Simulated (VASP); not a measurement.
# ScAg3 (Fm-3m) in VASP: a series of runs

The runs below take ScAg3 through single point, with r2SCAN.

Program: VASP 6.6.1. These are calculated values, not measurements. Logs are shortened: lines on timing, memory, paths and dates and some standing lists are left out, and cuts for length are marked.

## 1. The cell of the first run

It takes space group Fm-3m (No. 225, cubic). The conventional cell has a = 6.727 Å, b = 6.727 Å, c = 6.727 Å, α = 90.00°, β = 90.00°, γ = 90.00°. Sc (site symmetry m-3m) has 14 Ag at 2.91 to 3.36 Å within 3.8 Å. Within 3.8 Å of Ag (site symmetry -43m) lie 4 Sc at 2.91 Å and 10 Ag at 2.91 to 3.36 Å. Ag (site symmetry m-3m) has 8 Ag at 2.91 Å and 6 Sc at 3.36 Å within 3.8 Å.

## 2. Single point, r2SCAN

Input file POSCAR:

```
ScAg3
1.0
    0.0000000000      3.3635647338      3.3635647338
    3.3635647338      0.0000000000      3.3635647338
    3.3635647338      3.3635647338      0.0000000000
Sc Ag
1 3
Direct
    0.0000000000      0.0000000000      0.0000000000
    0.2500000000      0.2500000000      0.2500000000
    0.7500000000      0.7500000000      0.7500000000
    0.5000000000      0.5000000000      0.5000000000
```

Input file INCAR.step1:

```
SYSTEM = ScAg3
  ALGO = Normal
  EDIFF = 1E-4
  ENCUT = 520
  GGA = PE
  ISMEAR = -1
  LASPH = .TRUE.
  LCHARG = .FALSE.
  LREAL = .FALSE.
  LWAVE = .TRUE.
  NBANDS = 30
  NELM = 60
  PREC = Accurate
  SIGMA = 0.15
```

Input file INCAR.step2:

```
SYSTEM = ScAg3
  ALGO = Normal
  EDIFF = 1E-6
  ENCUT = 520
  ISIF = 2
  ISMEAR = -1
  ISTART = 1
  LASPH = .TRUE.
  LCHARG = .FALSE.
  LMIXTAU = .TRUE.
  LREAL = .FALSE.
  LWAVE = .FALSE.
  METAGGA = R2SCAN
  NBANDS = 30
  NELM = 60
  PREC = Accurate
  SIGMA = 0.15
```

Input file KPOINTS:

```
k-points
0
G
  6 6 6
  0 0 0
```

Potentials or basis: VASP PAW PBE potentials, release 64 (Sc_sv, Ag).

Command:

```sh
> cat potpaw_PBE.64/Sc_sv/POTCAR potpaw_PBE.64/Ag/POTCAR > POTCAR
> cp INCAR.step1 INCAR
> mpirun -np 1 vasp_std > vasp.out
> cp INCAR.step2 INCAR
> mpirun -np 1 vasp_std > vasp.out
```

OUTCAR:

```text
SYSTEM = ScAg3
   EDIFF = 1E-6
   ENCUT = 520
   ISIF = 2
   ISMEAR = -1
   ISTART = 1
   LASPH = .TRUE.
   LREAL = .FALSE.
   METAGGA = R2SCAN
   NELM = 60
   PREC = Accurate

 ion  position               nearest neighbor table
   1  0.000  0.000  0.000-   3 2.91   3 2.91   3 2.91   2 2.91   2 2.91   2 2.91   3 2.91   2 2.91
                             4 3.36   4 3.36   4 3.36   4 3.36   4 3.36   4 3.36
   2  0.250  0.250  0.250-   1 2.91   1 2.91   1 2.91   4 2.91   4 2.91   4 2.91   4 2.91   1 2.91
                             3 3.36   3 3.36   3 3.36   3 3.36   3 3.36   3 3.36
   3  0.750  0.750  0.750-   4 2.91   4 2.91   4 2.91   1 2.91   1 2.91   1 2.91   4 2.91   1 2.91
                             2 3.36   2 3.36   2 3.36   2 3.36   2 3.36   2 3.36
   4  0.500  0.500  0.500-   2 2.91   2 2.91   2 2.91   3 2.91   3 2.91   3 2.91   3 2.91   2 2.91
                             1 3.36   1 3.36   1 3.36   1 3.36   1 3.36   1 3.36

  LATTYP: Found a face centered cubic cell.
 ALAT       =     6.7271294676

  Lattice vectors:

 A1 = (   0.0000000000,   3.3635647338,   3.3635647338)
 A2 = (   3.3635647338,   0.0000000000,   3.3635647338)
 A3 = (   3.3635647338,   3.3635647338,   0.0000000000)

Analysis of symmetry for initial positions (statically):
=====================================================================
 Subroutine PRICEL returns:
 Original cell was already a primitive cell.

 Routine SETGRP: Setting up the symmetry group for a
 face centered cubic supercell.

 Subroutine GETGRP returns: Found 48 space group operations
 (whereof 48 operations were pure point group operations)
 out of a pool of 48 trial point group operations.

The static configuration has the point symmetry O_h .

Analysis of symmetry for dynamics (positions and initial velocities):
=====================================================================
 Subroutine PRICEL returns:
 Original cell was already a primitive cell.

 Routine SETGRP: Setting up the symmetry group for a
 face centered cubic supercell.

 Subroutine GETGRP returns: Found 48 space group operations
 (whereof 48 operations were pure point group operations)
 out of a pool of 48 trial point group operations.

The dynamic configuration has the point symmetry O_h .

 Subroutine INISYM returns: Found 48 space group operations
 (whereof 48 operations are pure point group operations),
 and found     1 'primitive' translations

----------------------------------------------------------------------------------------

[... 86 lines left out ...]
   NELM   =     60;   NELMIN=  2; NELMDL=  0     # of ELM steps
   EDIFF  = 0.1E-05   stopping-criterion for ELM
   LREAL  =      F    real-space projection
   EDIFFG = 0.1E-04   stopping-criterion for IOM
   NSW    =      0    number of steps for IOM
   IBRION =     -1    ionic relax: 0-MD 1-quasi-New 2-CG
   NFREE  =      0    steps in history (QN), initial steepest desc. (CG)
   ISIF   =      2    stress and relaxation
   ISYM   =      2    0-nonsym 1-usesym 2-fastsym
   POTIM  = 0.5000    time-step for ionic-motion
   TEBEG  =    0.0;   TEEND  =   0.0 temperature during run
   PSTRESS=    0.0 pullay stress
   NELECT =      44.0000    total number of electrons
   NUPDOWN=      -1.0000    fix difference up-down
   EMIN   =  10.00;   EMAX   =-10.00  energy-range for DOS
   EFERMI =   0.00;   METHOD = LEGACY
   ISMEAR =    -1;   SIGMA  =   0.15  broadening in eV -4-tet -1-fermi 0-gaus
   EFERMI_NEDOS =   21; number of points for ismear=-14 and -15
   IALGO  =     38    algorithm
   IMIX   =      4    mixing-type and parameters
     AMIX     =   0.40;   BMIX     =  1.00
     AMIX_MAG =   1.60;   BMIX_MAG =  1.00
  volume/ion in A,a.u.               =      19.03       128.40
  Fermi-wavevector in a.u.,A,eV,Ry     =   1.363796  2.577200 25.305997  1.859938
  Thomas-Fermi vector in A             =   2.490167
   LORBIT       =      0    0 simple, 1 ext, 2 COOP (PROOUT), +10 PAW based schemes
   METAGGA = R2SCAN    functional components
   LHFCALC =     F    Hartree Fock is set to
   AEXX    =    0.0000 exact exchange contribution
   IVDW    =     0    specifies the selected vdW correction
   LEPSILON=     F    determine dielectric tensor
   LRPA    =     F    only Hartree local field effects (RPA)
 non-spin polarized calculation
  energy-cutoff  :      520.00
  volume of cell :       76.11
 maximum number of plane-waves:      2085
   NGX = 17   NGY = 17   NGZ = 17

 number of electron      43.9999996 magnetization

 Free energy of the ion-electron system (eV)
  ---------------------------------------------------
  ext. energy  EPLUGINS =         0.00000000
  ---------------------------------------------------
  free energy    TOTEN  =       -76.15735477 eV

  energy without entropy =      -75.97266239  energy(sigma->0) =      -76.06500858

 E-fermi :   7.0273     XC(G=0): -12.2680

 val. band max:        6.9845961146   @ k =   0.3333   0.3333   0.0000
 cond. band min:       7.0585747548   @ k =   0.5000   0.3333   0.0000
 fundamental gap:      0.0739786402
 Fermi energy:         7.0272678766

 k-point     1 :       0.0000    0.0000    0.0000
  band No.  band energies     occupation
      1     -45.4200      2.00000
      2     -23.0647      2.00000
      3     -23.0647      2.00000
      4     -23.0646      2.00000
      5      -0.4345      2.00000
      6       0.7649      2.00000
[... 517 lines left out ...]
     29      13.4627      0.00000
     30      13.5221      0.00000

------------------------ aborting loop because EDIFF is reached ----------------------------------------

  FORCE on cell =-STRESS in cart. coord.  units (eV):
  Direction    XX          YY          ZZ          XY          YZ          ZX
  --------------------------------------------------------------------------------------
  -------------------------------------------------------------------------------------
  Total       -1.5917075     -1.5917075     -1.5917075      0.0000000      0.0000000      0.0000000
  in kB      -33.5076893    -33.5076893    -33.5076893      0.0000000      0.0000000      0.0000000
  external PRESSURE =     -33.5076893 kB  Pullay stress =       0.0000000 kB

 VOLUME and BASIS-vectors are now :
 -----------------------------------------------------------------------------
  energy-cutoff  :      520.00
  volume of cell :       76.11
      direct lattice vectors                 reciprocal lattice vectors
     0.000000000  3.363564734  3.363564734    -0.148651814  0.148651814  0.148651814
     3.363564734  0.000000000  3.363564734     0.148651814 -0.148651814  0.148651814
     3.363564734  3.363564734  0.000000000     0.148651814  0.148651814 -0.148651814

 POSITION                                       TOTAL-FORCE (eV/Angst)
 -----------------------------------------------------------------------------------
      0.00000      0.00000      0.00000         0.000000      0.000000     -0.000000
      1.68178      1.68178      1.68178        -0.000000      0.000000     -0.000000
      5.04535      5.04535      5.04535         0.000000     -0.000000      0.000000
      3.36356      3.36356      3.36356         0.000000     -0.000000     -0.000000
 -----------------------------------------------------------------------------------
    total drift:                                0.000000      0.000000      0.000000

  FREE ENERGIE OF THE ION-ELECTRON SYSTEM (eV)
  ---------------------------------------------------
  free  energy   TOTEN  =       -76.1573547661 eV

  energy  without entropy=      -75.9726623864  energy(sigma->0) =      -76.06500858
```

OUTCAR.step1:

```text
SYSTEM = ScAg3
   EDIFF = 1E-4
   ENCUT = 520
   GGA = PE
   ISMEAR = -1
   LASPH = .TRUE.
[... 748 lines left out ...]
      1.68178      1.68178      1.68178         0.000000      0.000000      0.000000
      5.04535      5.04535      5.04535        -0.000000     -0.000000     -0.000000
      3.36356      3.36356      3.36356        -0.000000      0.000000      0.000000
 -----------------------------------------------------------------------------------
    total drift:                                0.000000      0.000000      0.000000

  FREE ENERGIE OF THE ION-ELECTRON SYSTEM (eV)
  ---------------------------------------------------
  free  energy   TOTEN  =       -15.2356290028 eV

  energy  without entropy=      -15.0401735757  energy(sigma->0) =      -15.13790129
```

Run time: 2.2 min. Hardware: 1 thread of AMD EPYC 7R13 (Zen 3), shared host; peak memory 0.2 GiB.

Results:

| Item | Value |
| --- | --- |
| Free energy | -76.1574 eV |
| Pressure | -3.4 GPa |
| Band gap on the k mesh | zero (bands 22 and 23 overlap by 1.66 eV) |

Levels at points of the mesh, in eV from the Fermi level:
```csv
k point,band 20,band 21,band 22,band 23,band 24,band 25
"(0.00, 0.00, 0.00)",-4.05,0.62,0.62,0.62,2.01,2.01
"(0.50, 0.00, 0.00)",-3.89,-2.95,0.36,0.36,1.73,1.78
"(0.50, 0.50, 0.00)",-2.81,-2.41,-0.19,-0.07,-0.07,1.80
```

Caveat: the cell stands under tension; the PAW data sets were made with another functional, which shifts forces and pressure a little.

## 3. Single point, r2SCAN

This run uses another cell than the first one, of 19.58 Å³/atom.

Input file POSCAR:

```
ScAg3
1.0
    0.0000000000      3.3956006117      3.3956006117
    3.3956006117      0.0000000000      3.3956006117
    3.3956006117      3.3956006117      0.0000000000
Sc Ag
1 3
Direct
    0.0000000000      0.0000000000      0.0000000000
    0.2500000000      0.2500000000      0.2500000000
    0.7500000000      0.7500000000      0.7500000000
    0.5000000000      0.5000000000      0.5000000000
```

Input file INCAR.step1:

```
SYSTEM = ScAg3
ALGO = Normal
EDIFF = 1E-4
ENCUT = 520
GGA = PE
ISMEAR = -1
LASPH = .True.
LCHARG = .False.
LREAL = .False.
LWAVE = .True.
NBANDS = 30
NELM = 60
PREC = Accurate
SIGMA = 0.15
```

Input file INCAR.step2:

```
SYSTEM = ScAg3
ALGO = Normal
EDIFF = 1E-6
ENCUT = 520
ISIF = 2
ISMEAR = -1
ISTART = 1
LASPH = .True.
LCHARG = .False.
LMIXTAU = .True.
LREAL = .False.
LWAVE = .False.
METAGGA = R2SCAN
NBANDS = 30
NELM = 60
PREC = Accurate
SIGMA = 0.15
```

Input file KPOINTS:

```
k-points
0
Gamma
  6 6 6
  0 0 0
```

Potentials or basis: VASP PAW PBE potentials, release 64 (Sc_sv, Ag).

Command:

```sh
> cat potpaw_PBE.64/Sc_sv/POTCAR potpaw_PBE.64/Ag/POTCAR > POTCAR
> cp INCAR.step1 INCAR
> mpirun -np 1 vasp_std > vasp.out
> cp INCAR.step2 INCAR
> mpirun -np 1 vasp_std > vasp.out
```

Wall time 2.3 min (1 thread of AMD EPYC 7R13 (Zen 3), shared host); peak memory 0.2 GiB.

It converged, with:

```
Free energy            : -76.0977 eV
Pressure               : -5.4 GPa
Band gap on the k mesh : zero (bands 22 and 23 overlap by 1.61 eV)
```

Levels at points of the mesh, in eV from the Fermi level:
```csv
k point,band 20,band 21,band 22,band 23,band 24,band 25
"(0.00, 0.00, 0.00)",-4.01,0.59,0.59,0.59,1.94,1.94
"(0.50, 0.00, 0.00)",-3.86,-2.94,0.35,0.35,1.66,1.72
"(0.50, 0.50, 0.00)",-2.77,-2.41,-0.23,-0.05,-0.05,1.74
```

Caveat: the cell stands under tension; the PAW data sets were made with another functional, which shifts forces and pressure a little.
